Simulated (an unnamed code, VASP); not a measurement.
# ZrSiS in two plane-wave programs

One calculation is typed for both programs; each brings its own data sets and cutoff. How far apart do they land?

Method: plane waves, with VASP 6.6.1 beside it; zone-centre phonons at PBEsol and zone-centre phonons at PBEsol with D3(BJ), in the unnamed code.

## (1) The starting structure

The structure is tetragonal, space group P4/nmm (No. 129). The conventional cell has a = 3.517 Å, b = 3.517 Å, c = 8.051 Å, α = 90.00°, β = 90.00°, γ = 90.00°. Zr has 5 S at 2.64 to 2.82 Å and 4 Si at 2.80 Å nearest. S has 5 Zr at 2.64 to 2.82 Å nearest. Nearest to Si lie 4 Si at 2.49 Å and 4 Zr at 2.80 Å. Farther neighbours and most contacts between anions are not listed.

Structure file:

```cif
data_structure
_symmetry_space_group_name_H-M 'P 1'
_symmetry_Int_Tables_number 1
_cell_length_a 3.5168
_cell_length_b 3.5168
_cell_length_c 8.0508
_cell_angle_alpha 90.000
_cell_angle_beta 90.000
_cell_angle_gamma 90.000
_cell_volume 99.57
loop_
_atom_site_label
_atom_site_type_symbol
_atom_site_fract_x
_atom_site_fract_y
_atom_site_fract_z
_atom_site_occupancy
Zr1 Zr 0.50000 0.00000 0.72965 1
Zr2 Zr 0.00000 0.50000 0.27035 1
S3 S 0.50000 0.00000 0.37949 1
S4 S 0.00000 0.50000 0.62051 1
Si5 Si 0.50000 0.50000 0.00000 1
Si6 Si 0.00000 0.00000 0.00000 1
```

## (2) VASP: zone-centre phonons, PBEsol

Second derivatives magnify differences that forces hide, and they need a tight electronic threshold.

Lines of VASP's logs that name or quote its potential files are left out.

INCAR reads:

```
SYSTEM = ZrSiS
PREC = Accurate
ENCUT = 450
EDIFF = 1E-08
NELM = 100
ISMEAR = 0
SIGMA = 0.05
LREAL = .FALSE.
ALGO = Normal
GGA = PS
NBANDS = 28
LASPH = .TRUE.
LORBIT = 11
LWAVE = .FALSE.
LCHARG = .FALSE.
KPAR = 8
IBRION = 6
NFREE = 2
POTIM = 0.015
NSW = 1
ISIF = 2
```

POSCAR reads:

```
ZrSiS
1.0
    3.5167581037      0.0000000000      0.0000000000
    0.0000000000      3.5167581037      0.0000000000
    0.0000000000      0.0000000000      8.0508408734
Zr S Si
2 2 2
Direct
    0.5000000000      0.0000000000      0.7296549075
    0.0000000000      0.5000000000      0.2703450925
    0.5000000000      0.0000000000      0.3794925939
    0.0000000000      0.5000000000      0.6205074061
    0.5000000000      0.5000000000      0.0000000000
    0.0000000000      0.0000000000      0.0000000000
```

KPOINTS reads:

```
Automatic mesh
0
Gamma
8 8 4
0 0 0
```

The projector-augmented-wave data sets are Zr_sv, S and Si (PBE family, release 64).

Run with:

```sh
$ mpirun -np 8 vasp_std
```

Numbers of over 12 decimals in the logs are rounded to 6 here.

Output:

```text
[banner, memory and clock lines left out]
running    8 mpi-ranks, on    1 nodes
 distrk:  each k-point on    1 cores,    8 groups
 distr:  one band on    1 cores,    1 groups

 POSCAR found type information on POSCAR ZrS Si
 POSCAR found :  3 types and       6 ions
|                                                                             |
|           W    W    AA    RRRRR   N    N  II  N    N   GGGG   !!!           |
|           W    W   A  A   R    R  NN   N  II  NN   N  G    G  !!!           |
|           W    W  A    A  R    R  N N  N  II  N N  N  G       !!!           |
|           W WW W  AAAAAA  RRRRR   N  N N  II  N  N N  G  GGG   !            |
|           WW  WW  A    A  R   R   N   NN  II  N   NN  G    G                |
|           W    W  A    A  R    R  N    N  II  N    N   GGGG   !!!           |
|                                                                             |
|     For optimal performance we recommend to set                             |
|       NCORE = 2 up to number-of-cores-per-socket                            |
|     NCORE specifies how many cores store one orbital (NPAR=cpu/NCORE).      |
|     This setting can greatly improve the performance of VASP for DFT.       |
|     The default, NCORE=1 might be grossly inefficient on modern             |
|     multi-core architectures or massively parallel machines. Do your        |
|     Unfortunately you need to use the default for GW and RPA                |
|     calculations (for HF NCORE is supported but not extensively tested      |
|     yet).                                                                   |
|                                                                             |

|                                                                             |
|               ----> ADVICE to this user running VASP <----                  |
|                                                                             |
|     You enforced a specific xc type in the INCAR file but a different       |
|     [... a line on the potential file left out ...]
|     I HOPE YOU KNOW WHAT YOU ARE DOING!                                     |
|                                                                             |

 LDA part: xc-table for (Slater+PW92), standard interpolation
 POSCAR, INCAR and KPOINTS ok, starting setup
 FFT: planning ... GRIDC
 FFT: planning ... GRID_SOFT
 FFT: planning ... GRID
 WAVECAR not read
 entering main loop
       N       E                     dE             d eps       ncg     rms          rms(c)
DAV:   1     0.302704183389E+03    0.30270E+03   -0.20546E+04  2520   0.132E+03
DAV:   2    -0.233838293503E+02   -0.32609E+03   -0.31951E+03  3068   0.352E+02
DAV:   3    -0.478294256829E+02   -0.24446E+02   -0.24069E+02  4180   0.772E+01
DAV:   4    -0.491999847388E+02   -0.13706E+01   -0.13679E+01  3608   0.171E+01
DAV:   5    -0.492563012002E+02   -0.56316E-01   -0.56305E-01  3752   0.284E+00    0.241E+01
DAV:   6    -0.464612924832E+02    0.27950E+01   -0.11992E+01  2980   0.157E+01    0.106E+01
DAV:   7    -0.464573803195E+02    0.39122E-02   -0.95653E-01  3916   0.434E+00    0.443E+00
DAV:   8    -0.464419307783E+02    0.15450E-01   -0.76756E-02  3156   0.149E+00    0.442E-01
DAV:   9    -0.464410587631E+02    0.87202E-03   -0.88021E-03  3744   0.446E-01    0.228E-01
DAV:  10    -0.464411208194E+02   -0.62056E-04   -0.10215E-03  3352   0.232E-01    0.526E-02
DAV:  11    -0.464411318869E+02   -0.11067E-04   -0.57191E-05  3740   0.530E-02    0.265E-02
DAV:  12    -0.464411298692E+02    0.20177E-05   -0.45254E-06  3380   0.139E-02    0.102E-02
DAV:  13    -0.464411287889E+02    0.10803E-05   -0.19867E-06  3792   0.873E-03    0.101E-03
DAV:  14    -0.464411288658E+02   -0.76967E-07   -0.12891E-07  3440   0.223E-03    0.520E-04
DAV:  15    -0.464411288552E+02    0.10662E-07   -0.84474E-09  2060   0.510E-04    0.204E-04
DAV:  16    -0.464411288273E+02    0.27899E-07   -0.29269E-09  1788   0.333E-04    0.162E-04
DAV:  17    -0.464411288276E+02   -0.33197E-09   -0.63038E-10  1752   0.169E-04
   1 F= -.46441129E+02 E0= -.46440672E+02  d E =-.913334E-03
[... from here on, the cycles between the ionic steps are left out ...]
   5 F= -.46439425E+02 E0= -.46438922E+02  d E =-.100643E-02
   6 F= -.46440143E+02 E0= -.46439688E+02  d E =-.911459E-03
   7 F= -.46440143E+02 E0= -.46439688E+02  d E =-.911443E-03
   8 F= -.46440203E+02 E0= -.46439745E+02  d E =-.917198E-03
   9 F= -.46440248E+02 E0= -.46439787E+02  d E =-.921961E-03
  10 F= -.46440199E+02 E0= -.46439740E+02  d E =-.918132E-03
  11 F= -.46440199E+02 E0= -.46439740E+02  d E =-.918133E-03
  12 F= -.46440044E+02 E0= -.46439586E+02  d E =-.915075E-03
 Finite differences progress:
  Degree of freedom:   6/  6
  Displacement:        1/  2
  Total:              11/ 12
 bond charge predicted
       N       E                     dE             d eps       ncg     rms          rms(c)
DAV:   1    -0.464403209074E+02   -0.27740E-03   -0.17695E-01  4556   0.134E+00    0.304E-01
DAV:   2    -0.464401258062E+02    0.19510E-03   -0.10234E-02  5532   0.488E-01    0.135E-01
DAV:   3    -0.464400612003E+02    0.64606E-04   -0.64812E-04  5468   0.147E-01    0.808E-02
DAV:   4    -0.464400445881E+02    0.16612E-04   -0.16652E-04  4848   0.578E-02    0.113E-02
DAV:   5    -0.464400436237E+02    0.96441E-06   -0.11576E-05  5160   0.183E-02    0.649E-03
DAV:   6    -0.464400435447E+02    0.79017E-07   -0.10543E-06  5884   0.517E-03    0.187E-03
DAV:   7    -0.464400435142E+02    0.30476E-07   -0.19668E-07  5512   0.225E-03    0.879E-04
DAV:   8    -0.464400435155E+02   -0.12901E-08   -0.14910E-08  3756   0.609E-04
  13 F= -.46440044E+02 E0= -.46439586E+02  d E =-.915084E-03
 Finite differences progress:
  Degree of freedom:   6/  6
  Displacement:        2/  2
  Total:              12/ 12
```

Parts of OUTCAR (step 2):

```text
ion  position               nearest neighbor table
   1  0.500  0.000  0.730-   4 2.64   4 2.64   4 2.64   4 2.64   5 2.80   6 2.80   6 2.80   5 2.80
                             3 2.82
   2  0.000  0.500  0.270-   3 2.64   3 2.64   3 2.64   3 2.64   6 2.80   6 2.80   5 2.80   5 2.80
                             4 2.82
   3  0.500  0.000  0.379-   2 2.64   2 2.64   2 2.64   2 2.64   1 2.82
   4  0.000  0.500  0.621-   1 2.64   1 2.64   1 2.64   1 2.64   2 2.82
   5  0.500  0.500  0.000-   6 2.49   6 2.49   6 2.49   6 2.49   2 2.80   2 2.80   1 2.80   1 2.80

  LATTYP: Found a simple tetragonal cell.
 ALAT       =     3.5167581037
 C/A-ratio  =     2.2892791133

 Subroutine GETGRP returns: Found 16 space group operations
 (whereof  8 operations were pure point group operations)

The static configuration has the point symmetry D_2d.
 The point group associated with its full space group is D_4h.

 Found     45 irreducible k-points:

   k-points           NKPTS =     45   k-points in BZ     NKDIM =     45   number of bands    NBANDS=     28

   dimension x,y,z NGX =    24 NGY =   24 NGZ =   56
   dimension x,y,z NGXF=    48 NGYF=   48 NGZF=  112

   ENCUT  =  450.0 eV  33.07 Ry    5.75 a.u.   6.08  6.08 13.93*2*pi/ulx,y,z

   NELECT =      44.0000    total number of electrons

 k-points in reciprocal lattice and weights: Automatic mesh
   0.00000000  0.00000000  0.00000000       0.004
   0.12500000  0.00000000  0.00000000       0.016
   0.25000000  0.00000000  0.00000000       0.016
   0.37500000  0.00000000  0.00000000       0.016
   0.50000000  0.00000000  0.00000000       0.008
   0.12500000  0.12500000  0.00000000       0.016
   0.25000000  0.12500000  0.00000000       0.031
   0.37500000  0.12500000  0.00000000       0.031
   0.50000000  0.12500000  0.00000000       0.016
[...]
0.50000000  0.37500000  0.50000000       0.016
   0.50000000  0.50000000  0.50000000       0.004

 average (electrostatic) potential at core
       1 -73.9808       2 -74.0029       3 -82.3697       4 -82.3678       5 -79.1013
       6 -79.1013

 E-fermi :  10.0845

 k-point     1 :       0.0000    0.0000    0.0000
  band No.  band energies     occupation
    ...
     18       7.4494      2.00000
     19       7.6651      2.00000
     20       7.8663      2.00000
     21       7.8671      2.00000
     22       8.7385      2.00000
     23      10.1459      0.08216
     24      10.8352      0.00000
     25      11.2783      0.00000
     26      11.2990      0.00000
     27      11.3069      0.00000
    ...

 k-point     2 :       0.1250    0.0000    0.0000
  band No.  band energies     occupation
    ...
     18       7.5077      2.00000
     19       7.5109      2.00000
     20       7.9570      2.00000
     21       8.3246      2.00000
     22       8.8424      2.00000
     23      10.4359      0.00000
     24      10.8066      0.00000
     25      10.9184      0.00000
     26      11.5902      0.00000
     27      11.7028      0.00000
    ...

 k-point     3 :       0.2500    0.0000    0.0000
  band No.  band energies     occupation
    ...
     18       6.8066      2.00000
     19       7.8080      2.00000
     20       8.5647      2.00000
     21       8.6033      2.00000
     22       9.0180      2.00000
     23      10.6423      0.00000
[...]
1.75838      0.00000      3.05523         0.000000      0.000000     -0.011772
      0.00000      1.75838      4.99561         0.000000      0.000000     -0.009557
      1.75838      1.75838     -0.01500         0.000000      0.000000      0.144694
      0.00000      0.00000      0.00000         0.000000      0.000000     -0.001980
 -----------------------------------------------------------------------------------
    total drift:                               -0.000000     -0.000000      0.000006

  FREE ENERGIE OF THE ION-ELECTRON SYSTEM (eV)
  ---------------------------------------------------
  free  energy   TOTEN  =       -46.4400435155 eV

  energy  without entropy=      -46.4391284319  energy(sigma->0) =      -46.43958597

 Eigenvectors and eigenvalues of the dynamical matrix
 ----------------------------------------------------

   1 f  =   10.821778 THz    67.995236 2PiTHz  360.975656 cm-1    44.755257 meV
             X         Y         Z           dx          dy          dz
      1.758379  0.000000  5.874336    -0.129234    0.004583   -0.000000
      0.000000  1.758379  2.176505     0.129234   -0.004583   -0.000000
      1.758379  0.000000  3.055234    -0.146093    0.005181    0.000000
      0.000000  1.758379  4.995606     0.146093   -0.005181    0.000000
      1.758379  1.758379  0.000000    -0.679211   -0.024089    0.000000
      0.000000  0.000000  0.000000     0.679211    0.024089    0.000000

   2 f  =   10.821778 THz    67.995236 2PiTHz  360.975656 cm-1    44.755257 meV
             X         Y         Z           dx          dy          dz
      1.758379  0.000000  5.874336     0.004583    0.129234    0.000000
      0.000000  1.758379  2.176505    -0.004583   -0.129234   -0.000000
      1.758379  0.000000  3.055234     0.005181    0.146093   -0.000000
      0.000000  1.758379  4.995606    -0.005181   -0.146093    0.000000
      1.758379  1.758379  0.000000     0.024089   -0.679211   -0.000000
      0.000000  0.000000  0.000000    -0.024089    0.679211   -0.000000

   3 f  =   10.255884 THz    64.439621 2PiTHz  342.099472 cm-1    42.414910 meV
             X         Y         Z           dx          dy          dz
      1.758379  0.000000  5.874336     0.000000    0.000000   -0.358847
      0.000000  1.758379  2.176505    -0.000000   -0.000000   -0.358847
      1.758379  0.000000  3.055234     0.000000    0.000000    0.035969
      0.000000  1.758379  4.995606    -0.000000   -0.000000    0.035969
      1.758379  1.758379  0.000000     0.000000   -0.000000    0.608223
      0.000000  0.000000  0.000000    -0.000000    0.000000    0.608223

   4 f  =    9.608390 THz    60.371292 2PiTHz  320.501379 cm-1    39.737089 meV
             X         Y         Z           dx          dy          dz
      1.758379  0.000000  5.874336     0.219822    0.141909    0.000000
      0.000000  1.758379  2.176505    -0.219822   -0.141909    0.000000
      1.758379  0.000000  3.055234     0.529482    0.341814    0.000000
      0.000000  1.758379  4.995606    -0.529482   -0.341814   -0.000000
      1.758379  1.758379  0.000000    -0.155714    0.100523    0.000000
      0.000000  0.000000  0.000000     0.155714   -0.100523   -0.000000

   5 f  =    9.608390 THz    60.371292 2PiTHz  320.501379 cm-1    39.737089 meV
             X         Y         Z           dx          dy          dz
      1.758379  0.000000  5.874336    -0.141909    0.219822   -0.000000
      0.000000  1.758379  2.176505     0.141909   -0.219822    0.000000
      1.758379  0.000000  3.055234    -0.341814    0.529482    0.000000
      0.000000  1.758379  4.995606     0.341814   -0.529482   -0.000000
      1.758379  1.758379  0.000000     0.100523    0.155714   -0.000000
      0.000000  0.000000  0.000000    -0.100523   -0.155714    0.000000

   6 f  =    9.224470 THz    57.959055 2PiTHz  307.695202 cm-1    38.149326 meV
             X         Y         Z           dx          dy          dz
      1.758379  0.000000  5.874336    -0.000000    0.000000    0.000000
      0.000000  1.758379  2.176505    -0.000000    0.000000    0.000000
      1.758379  0.000000  3.055234    -0.000000   -0.000000   -0.000000
      0.000000  1.758379  4.995606     0.000000    0.000000   -0.000000
      1.758379  1.758379  0.000000     0.000000   -0.000000    0.707107
      0.000000  0.000000  0.000000    -0.000000    0.000000   -0.707107

   7 f  =    8.742301 THz    54.929499 2PiTHz  291.611783 cm-1    36.155237 meV
             X         Y         Z           dx          dy          dz
      1.758379  0.000000  5.874336     0.000000    0.000000   -0.300382
      0.000000  1.758379  2.176505     0.000000    0.000000    0.300382
      1.758379  0.000000  3.055234    -0.000000   -0.000000   -0.640133
      0.000000  1.758379  4.995606    -0.000000   -0.000000    0.640133
      1.758379  1.758379  0.000000    -0.000000   -0.000000   -0.000000
      0.000000  0.000000  0.000000    -0.000000   -0.000000    0.000000

   8 f  =    8.625490 THz    54.195549 2PiTHz  287.715360 cm-1    35.672142 meV
             X         Y         Z           dx          dy          dz
      1.758379  0.000000  5.874336     0.153430   -0.375513   -0.000000
      0.000000  1.758379  2.176505     0.153430   -0.375513    0.000000
      1.758379  0.000000  3.055234    -0.213748    0.523138   -0.000000
      0.000000  1.758379  4.995606    -0.213748    0.523138    0.000000
      1.758379  1.758379  0.000000    -0.047975    0.117416    0.000000
      0.000000  0.000000  0.000000    -0.047975    0.117416   -0.000000

   9 f  =    8.625490 THz    54.195549 2PiTHz  287.715360 cm-1    35.672142 meV
             X         Y         Z           dx          dy          dz
      1.758379  0.000000  5.874336     0.375513    0.153430    0.000000
      0.000000  1.758379  2.176505     0.375513    0.153430   -0.000000
      1.758379  0.000000  3.055234    -0.523138   -0.213748    0.000000
      0.000000  1.758379  4.995606    -0.523138   -0.213748   -0.000000
      1.758379  1.758379  0.000000    -0.117416   -0.047975    0.000000
      0.000000  0.000000  0.000000    -0.117416   -0.047975   -0.000000

  10 f  =    8.176641 THz    51.375353 2PiTHz  272.743397 cm-1    33.815856 meV
             X         Y         Z           dx          dy          dz
      1.758379  0.000000  5.874336    -0.000000   -0.000000    0.264484
      0.000000  1.758379  2.176505    -0.000000   -0.000000    0.264484
      1.758379  0.000000  3.055234    -0.000000    0.000000   -0.626704
      0.000000  1.758379  4.995606     0.000000    0.000000   -0.626704
      1.758379  1.758379  0.000000     0.000000   -0.000000    0.193106
      0.000000  0.000000  0.000000    -0.000000    0.000000    0.193106

  11 f  =    6.146273 THz    38.618173 2PiTHz  205.017605 cm-1    25.418932 meV
             X         Y         Z           dx          dy          dz
      1.758379  0.000000  5.874336     0.000000    0.000000    0.640133
      0.000000  1.758379  2.176505     0.000000    0.000000   -0.640133
      1.758379  0.000000  3.055234    -0.000000    0.000000   -0.300382
      0.000000  1.758379  4.995606    -0.000000    0.000000    0.300382
      1.758379  1.758379  0.000000     0.000000   -0.000000   -0.000000
      0.000000  0.000000  0.000000     0.000000   -0.000000    0.000000

  12 f  =    5.860086 THz    36.820009 2PiTHz  195.471441 cm-1    24.235359 meV
             X         Y         Z           dx          dy          dz
      1.758379  0.000000  5.874336    -0.043392    0.179826   -0.000000
      0.000000  1.758379  2.176505    -0.043392    0.179826    0.000000
      1.758379  0.000000  3.055234    -0.064074    0.265539    0.000000
      0.000000  1.758379  4.995606    -0.064074    0.265539   -0.000000
      1.758379  1.758379  0.000000     0.146704   -0.607981   -0.000000
      0.000000  0.000000  0.000000     0.146704   -0.607981   -0.000000

  13 f  =    5.860086 THz    36.820009 2PiTHz  195.471441 cm-1    24.235359 meV
             X         Y         Z           dx          dy          dz
      1.758379  0.000000  5.874336     0.179826    0.043392   -0.000000
      0.000000  1.758379  2.176505     0.179826    0.043392   -0.000000
      1.758379  0.000000  3.055234     0.265539    0.064074    0.000000
      0.000000  1.758379  4.995606     0.265539    0.064074   -0.000000
      1.758379  1.758379  0.000000    -0.607981   -0.146704    0.000000
      0.000000  0.000000  0.000000    -0.607981   -0.146704   -0.000000
    [... 42 further lines ...]
      0.000000  1.758379  4.995606     0.325279   -0.014698   -0.000000
      1.758379  1.758379  0.000000     0.304236   -0.013747   -0.000000
      0.000000  0.000000  0.000000     0.304236   -0.013747   -0.000000

 ELASTIC MODULI CONTR FROM IONIC RELAXATION (kBar)
 Direction    XX          YY          ZZ          XY          YZ          ZX
 --------------------------------------------------------------------------------
 XX         -67.3873    -28.8074     83.8340      0.0000      0.0000     -0.0000
 YY         -28.8074    -67.3873     83.8340      0.0000      0.0000     -0.0000
 ZZ          83.8340     83.8340   -441.1793      0.0000      0.0000      0.0000
 XY           0.0000      0.0000      0.0000      0.0000      0.0000      0.0000
 YZ           0.0000      0.0000      0.0000      0.0000   -161.2355     -0.0000
 ZX          -0.0000     -0.0000      0.0000      0.0000     -0.0000   -161.2355
 --------------------------------------------------------------------------------

 total charge
# of ion       s       p       d       tot
------------------------------------------
    1        2.153   5.992   1.665   9.810
    2        2.153   5.992   1.665   9.810
    3        1.321   2.417   0.000   3.738
    4        1.321   2.417   0.000   3.738
    5        0.752   0.930   0.000   1.682
    6        0.752   0.930   0.000   1.682
--------------------------------------------------
tot          8.453  18.677   3.331  30.461
```

[end of part 1 of 2]

[Lines on the potential files, build, host, timing and source positions are cut from VASP's logs without a mark.]

[Logs are printed without paths, hosts, clocks, repeated set-up lines and the standing remarks that a program may print on its own settings, such as how far it seeks lower states.]

[Hosts, paths, dates, database ids (printed as entryN), source tags and the programs' standing remarks are cut or masked in the printed files.]
